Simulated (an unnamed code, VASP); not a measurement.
# Cross-check of SmAu between VASP and the unnamed code

Aim: how closely do two programs agree when they are given the same cell, functional and k mesh? The cell is taken from a series of runs on this material, whose earlier steps may have relaxed, scaled, displaced or heated it; both programs get it as it stands.

Calculated with the unnamed code; plane waves, with VASP 6.6.1 beside it; PBEsol.

In doubt: a part-filled 4f shell, where there is one, can sit in one of many states, so energies may not be the lowest and differences between runs may mislead.

### 1. The starting structure

It takes space group Pm-3m (No. 221, cubic). The conventional cell has a = 3.643 Å, b = 3.643 Å, c = 3.643 Å, α = 90.00°, β = 90.00°, γ = 90.00°. Nearest to Sm lie 8 Au at 3.16 Å. Nearest to Au lie 8 Sm at 3.16 Å. Farther neighbours are not listed.

As a file:

```cif
data_structure
_symmetry_space_group_name_H-M 'Pm-3m'
_symmetry_Int_Tables_number 221
_cell_length_a 3.6433
_cell_length_b 3.6433
_cell_length_c 3.6433
_cell_angle_alpha 90.000
_cell_angle_beta 90.000
_cell_angle_gamma 90.000
_cell_volume 48.36
loop_
_atom_site_label
_atom_site_type_symbol
_atom_site_symmetry_multiplicity
_atom_site_Wyckoff_symbol
_atom_site_fract_x
_atom_site_fract_y
_atom_site_fract_z
_atom_site_occupancy
Sm1 Sm 1 b 0.50000 0.50000 0.50000 1
Au1 Au 1 a 0.00000 0.00000 0.00000 1
```

### 2. The unnamed code: relaxation of cell and atoms, PBEsol

The unnamed code runs on its default PAW (the set named soft_2) files.

The relaxed volume is the usual yardstick between codes: in a stiff, nearly cubic crystal its relative difference is about their pressure difference at one cell divided by the bulk modulus.

Contents of input.yaml:

```yaml
crystal:
  lattice:
    - [3.6432703381, 0.0, 0.0]
    - [0.0, 3.6432703381, 0.0]
    - [0.0, 0.0, 3.6432703381]
  atoms:
    - { symbol: Sm, position: [0.5, 0.5, 0.5], spin: 6.25 }
    - { symbol: Au, position: [0.0, 0.0, 0.0] }
kpoints:
  mp_grid: { grid: [12, 12, 12] }
hamiltonian:
  xc: pbesol
scf:
  occupations: { method: gaussian, width: 0.15 }
output:
  forces: true
  stress: true
  eigenvalues: true
  populations: true
magnetization:
  spin_polarized: true
relax:
  adjacent_minimum: "off"
  f_tol: 0.001
  max_steps: 60
  cell: { stress_tol: 0.01 }
```

Launch:

```bash
> dft run input.yaml --threads 8 --pin off --max-ram 14336MiB --backend cpu --events-out ev --progress --plain --runs-dir out
```

Numbers of over 12 decimals in the logs are rounded to 6 here.

What it wrote:

```text
Warning: where an SCF of this run starts from atoms to list the orders of its open shells, Sm (site 0, from 0) starts with 5.22 μB on its 4f shell and 0.78 μB on its 5d shell, in the place of the 6.25 μB that the deck gives it: its open shells can hold no more by Hund's first rule. To start from spheres of the given moment, type scf.initial_density.shell_occupations: []
Sm: projections on atomic orbitals take those of the free atom [Kr 4d10] 4f6 5s2 5p6 5d0 6s2, of charge +0.00 (hamiltonian.pseudopotentials.projection_atoms); the dataset's partial waves leave at most 1.0e-3 of an orbital's norm unspanned inside its sphere
Engine: dft, x86_64-unknown-linux-gnu
Pseudopotentials: kind: paw
Pseudopotential: Sm, paw, valence charge 16, recommended cutoff 420 eV (normal), Sm.paw
Pseudopotential: Au, paw, valence charge 19, recommended cutoff 420 eV (normal), Au.paw
Functional definition: PBEsol
  exchange = pbesol_x
  correlation = pbesol_c
Crystal: 2 atoms, lattice volume = 48.359 Å³
Basis set: ecut = 420 eV, 949 PW (Γ), exchange–correlation on 50×50×50 points (8 copies of the dense FFT grid, shifted against one another)
Bands: 25, of which v1, the nominal top of the filled ones, is band 18 counted from 1 (17 counted from 0)
Symmetry: 48 space group operations
Space group: Pm-3m (ITA 221), of the structure as read, at distance tolerance 3.6e-5 Å
Magnetic group: BNS 221.92 (UNI 1594), of the structure as read, at distance tolerance 3.6e-5 Å
k-points: 84 of 1728
Non-local potential: Sm, projectors of the file, l = 0: 3, l = 1: 2, l = 2: 2, l = 3: 3
Non-local potential: Au, projectors of the file, l = 0: 3, l = 1: 2, l = 2: 2, l = 3: 1
PAW form: soft (Blöchl's): semilocal exchange-correlation on the pseudo side does not see the compensation charge
PAW frozen core: Sm, regenerated for the run's functional, and the local potential with it (the file was generated under x = pbe(κ = 0.804, μ = 0.219515), c = pbe(β = 0.066725))
PAW frozen core: Au, regenerated for the run's functional, and the local potential with it (the file was generated under x = pbe(κ = 0.804, μ = 0.219515), c = pbe(β = 0.066725))
PAW one-centre angular grid: Sm, 590 points (default); XC on 64 Gauss nodes
PAW one-centre angular grid: Au, 590 points (default); XC on 64 Gauss nodes
Initial density: superposition of atomic densities (chi_scale 0.1, normalization cell, long waves kept (reshape's long-wave potential 0.00 eV rms))
Starting moments: Σ|m| = 6.25 μB on 1 of 2 sites
Initial wavefunctions: pseudopotential atomic-orbital guess
Functional: x = pbesol(κ = 0.804, μ = 0.123457), c = pbesol(β = 0.046)
SCF iter   1: F=—  HF=-21165.094548 eV  |F-HF|=—  |Δ(HF+E_count)|=         —  Δρ=2.14e-1 (↑2.14e-1 ↓1.74e-1)  dr2=1.46e2  dr2_m=8.56e-1  M=6.408 μB ∫|m|=6.830 μB  β_m=0.30  ethr=3.10e-3  ⟨swp⟩=4.2  Hψ=15139  notcnv=0
Mixer restart at iter 1: flushing history
preconditioner: auto → Kerker (q_TF=auto, 2.585 Å⁻¹)  [metal: Δε(μ)=0.002 eV  Ē_g=9.444 eV  σ=0.150 eV  W_gap=0.01  n_scr=18 (ndim 8)  ℏωp=26.7 eV  f_vac=0.000  D(μ)=9.24/eV (n_scr^D=170)]
spin=Collinear: Kerker preconditioning applied to the charge; magnetization (m = ρ↑ − ρ↓) channel mixes plain (no charge-response kernel on spin).
SCF iter   2: F=—  HF=-21153.485372 eV  |F-HF|=—  |Δ(HF+E_count)|=    1.16e1  Δρ=3.63e-2 (↑3.63e-2 ↓2.47e-2)  dr2=2.94e0  dr2_m=6.73e-2  M=6.090 μB ∫|m|=6.156 μB  β_m=0.32  ethr=3.10e-3  ⟨swp⟩=3.8  Hψ=11764  notcnv=0  defer=131
SCF iter   3: F=—  HF=-21153.360206 eV  |F-HF|=—  |Δ(HF+E_count)|=   1.25e-1  Δρ=2.53e-2 (↑2.53e-2 ↓1.65e-2)  dr2=1.22e0  dr2_m=3.56e-2  M=6.078 μB ∫|m|=6.122 μB  β_m=0.66  ethr=3.10e-3  ⟨swp⟩=2.2  Hψ=6548  notcnv=0  defer=128
SCF iter   4: F=—  HF=-21153.385613 eV  |F-HF|=—  |Δ(HF+E_count)|=   2.54e-2  Δρ=1.14e-2 (↑1.14e-2 ↓5.99e-3)  dr2=1.10e-1  dr2_m=9.91e-3  M=6.065 μB ∫|m|=6.075 μB  β_m=0.68  ethr=3.10e-3  ⟨swp⟩=3.7  Hψ=10515  notcnv=0  defer=146
SCF iter   5: F=—  HF=-21153.378864 eV  |F-HF|=—  |Δ(HF+E_count)|=   6.75e-3  Δρ=3.26e-3 (↑3.26e-3 ↓2.94e-3)  dr2=2.08e-2  dr2_m=2.56e-4  M=6.068 μB ∫|m|=6.081 μB  β_m=0.70  ethr=3.15e-4  ⟨swp⟩=2.4  Hψ=7235  notcnv=0  defer=149
SCF iter   6: F=—  HF=-21153.377670 eV  |F-HF|=—  |Δ(HF+E_count)|=   1.19e-3  Δρ=1.07e-3 (↑1.07e-3 ↓8.94e-4)  dr2=8.32e-4  dr2_m=1.45e-4  M=6.051 μB ∫|m|=6.065 μB  β_m=0.85  ethr=5.95e-5  ⟨swp⟩=2.0  Hψ=5783  notcnv=0  defer=149
SCF iter   7: F=—  HF=-21153.379061 eV  |F-HF|=—  |Δ(HF+E_count)|=   1.39e-3  Δρ=6.50e-4 (↑6.50e-4 ↓2.72e-4)  dr2=2.51e-4  dr2_m=3.98e-5  M=6.037 μB ∫|m|=6.050 μB  β_m=0.93  ethr=2.38e-6  ⟨swp⟩=2.2  Hψ=7303  notcnv=0  defer=149
SCF iter   8: F=—  HF=-21153.379538 eV  |F-HF|=—  |Δ(HF+E_count)|=   4.77e-4  Δρ=4.34e-4 (↑4.34e-4 ↓8.50e-5)  dr2=1.16e-4  dr2_m=2.08e-5  M=6.028 μB ∫|m|=6.042 μB  β_m=0.96  ethr=7.18e-7  ⟨swp⟩=2.1  Hψ=6603  notcnv=0  defer=149
[...]
SCF iter   1: F=—  HF=-21153.379709 eV  |F-HF|=—  |Δ(HF+E_count)|=         —  Δρ=4.24e-5 (↑4.24e-5 ↓3.10e-5)  dr2=2.08e-6  dr2_m=3.93e-7  M=6.022 μB ∫|m|=6.035 μB  β_m=0.65  ethr=4.88e-9  ⟨swp⟩=2.5  Hψ=20244  notcnv=0
[...]
Initial wavefunctions: pseudopotential atomic-orbital guess (no wavefunctions were taken with the density)
iter 1 solved again at ethr=1.45e-8 eV; its pass at ethr=3.10e-3 eV (dr2=5.06e-6 eV) is discarded
SCF iter   1: F=—  HF=-21153.379710 eV  |F-HF|=—  |Δ(HF+E_count)|=         —  Δρ=2.62e-7 (↑2.62e-7 ↓2.12e-7)  dr2=1.92e-11  dr2_m=7.44e-12  M=6.022 μB ∫|m|=6.035 μB  β_m=0.65  ethr=1.45e-8  ⟨swp⟩=3.9  Hψ=30332  notcnv=0
eigensolver tolerance schedule: the retry pair's looser diagonalisation over-reported the residual by 263548.85 of it (diagonalisation noise at an unbounded share of the residual, at the tolerance the schedule requests for it); recorded, not acted on — ethr = c·dr2/N_el stays at c = 1.0e-1
spin=Collinear: Kerker preconditioning applied to the charge; magnetization (m = ρ↑ − ρ↓) channel mixes plain (no charge-response kernel on spin).
SCF iter   2: F=—  HF=-21153.379711 eV  |F-HF|=—  |Δ(HF+E_count)|=   8.23e-7  Δρ=1.89e-7 (↑1.89e-7 ↓7.73e-8)  dr2=2.02e-11  dr2_m=2.99e-12  M=6.022 μB ∫|m|=6.035 μB  β_m=0.65  ethr=5.49e-14 (applied; sched 1.00e-12)  ⟨swp⟩=4.0  Hψ=12163  notcnv=0
SCF iter   3: F=—  HF=-21153.379711 eV  |F-HF|=—  |Δ(HF+E_count)|=  7.28e-12  Δρ=6.78e-8 (↑6.78e-8 ↓4.20e-8)  dr2=4.01e-12  dr2_m=4.20e-13  M=6.022 μB ∫|m|=6.035 μB  β_m=0.82  ethr=5.77e-14 (applied; sched 1.00e-12)  ⟨swp⟩=2.4  Hψ=5962  notcnv=0
SCF iter   4: F=—  HF=-21153.379711 eV  |F-HF|=—  |Δ(HF+E_count)|=    0.00e0  Δρ=2.37e-8 (↑2.37e-8 ↓1.29e-8)  dr2=7.94e-13  dr2_m=4.63e-14  M=6.022 μB ∫|m|=6.035 μB  β_m=0.73  ethr=1.15e-14 (applied; sched 1.00e-12)  ⟨swp⟩=2.1  Hψ=5881  notcnv=0
SCF iter   5: F=—  HF=-21153.379711 eV  |F-HF|=—  |Δ(HF+E_count)|=    0.00e0  Δρ=1.04e-8 (↑1.04e-8 ↓8.25e-9)  dr2=8.51e-14  dr2_m=2.07e-14  M=6.022 μB ∫|m|=6.035 μB  β_m=0.85  ethr=2.29e-15 (applied; sched 1.00e-12)  ⟨swp⟩=2.0  Hψ=6313  notcnv=0
SCF iter   6: F=—  HF=-21153.379711 eV  |F-HF|=—  |Δ(HF+E_count)|=  3.64e-12  Δρ=4.50e-9 (↑3.21e-9 ↓4.50e-9)  dr2=1.98e-14  dr2_m=2.65e-15  M=6.022 μB ∫|m|=6.035 μB  β_m=0.82  ethr=2.29e-15 (applied; sched 1.00e-12)  ⟨swp⟩=1.5  Hψ=4744  notcnv=0
SCF iter   7: F=—  HF=-21153.379711 eV  |F-HF|=—  |Δ(HF+E_count)|=  3.64e-12  Δρ=2.66e-9 (↑2.66e-9 ↓1.67e-9)  dr2=4.22e-15  dr2_m=1.13e-15  M=6.022 μB ∫|m|=6.035 μB  β_m=0.91  ethr=2.29e-15 (applied; sched 1.00e-12)  ⟨swp⟩=1.0  Hψ=4200  notcnv=0
SCF iter   8: F=-21153.379711 eV  HF=-21153.379711 eV  |F-HF|=1.09e-11  |Δ(HF+E_count)|=  3.64e-12  Δρ=3.77e-8 (↑3.77e-8 ↓3.29e-9)  dr2=6.76e-13  dr2_m=1.64e-13  M=6.022 μB ∫|m|=6.035 μB  ethr=1.00e-12  ⟨swp⟩=2.4  Hψ=12202  notcnv=0
SCF 4 converged in 8 iterations: F = -21153.379711 eV  dr2 = 6.76e-13
relax step   4: F+E_penalty+E_count = -21153.37971111 eV  Δ(F+E_penalty+E_count) = -2.752e-6 eV  max|allowed force component| = 4.372e-30 eV/Å  Δτ_max = 0.0000 Å  P = +0.000 GPa  Ω = 48.382 Å³  stress off target by 2.72e-4 GPa  SCF on the basis re-selected at this cell (its energy is not comparable with the rows above)  (8 SCF iters)
basis re-selected at this cell: Δ(F+E_penalty+E_count) = -2.752e-6 eV, ΔP = -0.000 GPa vs the last step (what re-selecting the basis moved, of the pressure what is left beyond the Pulay correction that the steps carried, after the strain that the cell walked since its last selection, with what the two solves' SCF thresholds leave and, on support functions, any second-order correction that the steps lacked; it is no m [...]
SCF converged after 8 iterations
Magnetization: 6.0218 μB (20.5109 up, 14.4891 down)
Absolute magnetization: 6.0378 μB (∫|ρ↑−ρ↓|, with the PAW one-centre terms)
Spin contamination: 0.0298 ħ² per cell (⟨S²⟩ above its minimum at these occupations)
Per-site moments (μB) at R_I (Å): [(5.681893, 1.301718), (0.053806, 1.301718)]
Free energy (F): -21153.379711 eV
Harris-Foulkes:  -21153.379711 eV  (|F-HF|=1.09e-11)
Internal energy: -21153.270334 eV  (E = F + TS)
E sigma→0 (E₀):  -21153.325022 eV
Entropy (-TS):   -0.109377 eV (-54.689 meV/atom)
Fermi energy:    15.502409 eV
--- Per-component energies (eV) ---
  E_band       = -258.690642
  E_kinetic    = 941.318032
  E_local      = -3483.662038  (includes V_loc(G=0)·N_el)
  E_nonlocal   = 479.069036
  E_hartree    = 1427.097429
  E_xc         = -402.657741
  E_vxc        = -468.086206  (∫ρ·V_xc dr)
  E_paw        = -15692.873170  (= ΣΔE_a)
  E_vpaw       = -581.525702  (= ΣTr[D̂ρ^β])
  E_aug_tail   = 0.001351  (compensation charges beyond the density's cutoff)
  E_ewald      = -4422.384469
  E_core_change = 0.821237  (= ΣΔE_core)
  E_smearing   = -0.109377  (= −TS)
  E_closure    = 0.000000  (closes the sum)
  Σ components = -21153.379711   (vs F -21153.379711, Δ=0.00e0)
--- Forces (eV/Å), atoms counted from 1 ---
  atom   1  Sm     0.00000000     0.00000000    -0.00000000
  atom   2  Au    -0.00000000    -0.00000000    -0.00000000
  max |Σ_I F_I| component: 8.09e-30 eV/Å
--- Stress (GPa, compression-positive) ---
        0.000272      -0.000000      -0.000000
       -0.000000       0.000272       0.000000
       -0.000000       0.000000       0.000272
  P = ⅓ Tr σ = 0.0003 GPa (0.003 kbar)
--- Band table (eV; the first three rows and the last of 168) ---
  k-point 0 ↑: bands = [... 14 lower, 15.1954, 15.2076, 15.2076, 15.2076, 15.3676, 15.3676, 15.3676, 16.6356, ... 3 higher]
  k-point 1 ↑: bands = [... 14 lower, 15.1895, 15.2015, 15.2152, 15.2152, 15.3690, 15.3749, 15.3749, 16.5841, ... 3 higher]
  k-point 2 ↑: bands = [... 14 lower, 15.1425, 15.2189, 15.2379, 15.2379, 15.3738, 15.3947, 15.3947, 16.4409, ... 3 higher]
  k-point 83 ↓: bands = [... 14 lower, 14.3432, 14.3432, 14.9329, 19.0978, 19.0978, 19.0978, 19.1296, 19.1296, ... 3 higher]
--- Relaxed structure (3 steps of the walk, 3 accepted, 1 SCFs on fresh bases) ---
  F+E_penalty+E_count = -21153.37971111 eV   max|allowed force component| = 4.372e-30 eV/Å   (the final SCF, on the basis selected at the relaxed cell)
  cell:  # Å, volume = 48.3823 Å³
    - [3.643864, 0, 0]
    - [0, 3.643864, 0.0]
    - [0, 0.0, 3.643864]
  atoms:
    - { symbol: Sm, position: [0.5, 0.5, 0.5] }
    - { symbol: Au, position: [0, 0, 0] }
--- Löwdin populations: 2 sites ---
  site symbol       q [e]    m [muB]
     0     Sm     16.3831     6.0033
     1     Au     18.5229    -0.0070
  spilling = 0.002685 (of n_electrons = 35.000000)
```

Run time: 12 s. Hardware: 8 threads of Intel Xeon Platinum 8259CL at 2.50GHz (Skylake/Cascade Lake), shared host; peak memory 0.62 GiB.

In the SCF lines HF is the Harris–Foulkes energy and dr2 the Hartree energy of the density residual, in eV; the loop may stop once dr2 is under the threshold and the program's other checks hold. Hψ counts applications of the Hamiltonian.

(Part 1 of 3 ends here.)

[Lines on the potential files, build, host, timing and source positions are cut from VASP's logs without a mark.]

[Logs are printed without paths, hosts, clocks, repeated set-up lines and the standing remarks that a program may print on its own settings, such as how far it seeks lower states.]

[Hosts, paths, dates, database ids (printed as entryN), source tags and the programs' standing remarks are cut or masked in the printed files.]

[VASP runs that did not converge can be left out without a line of their own.]
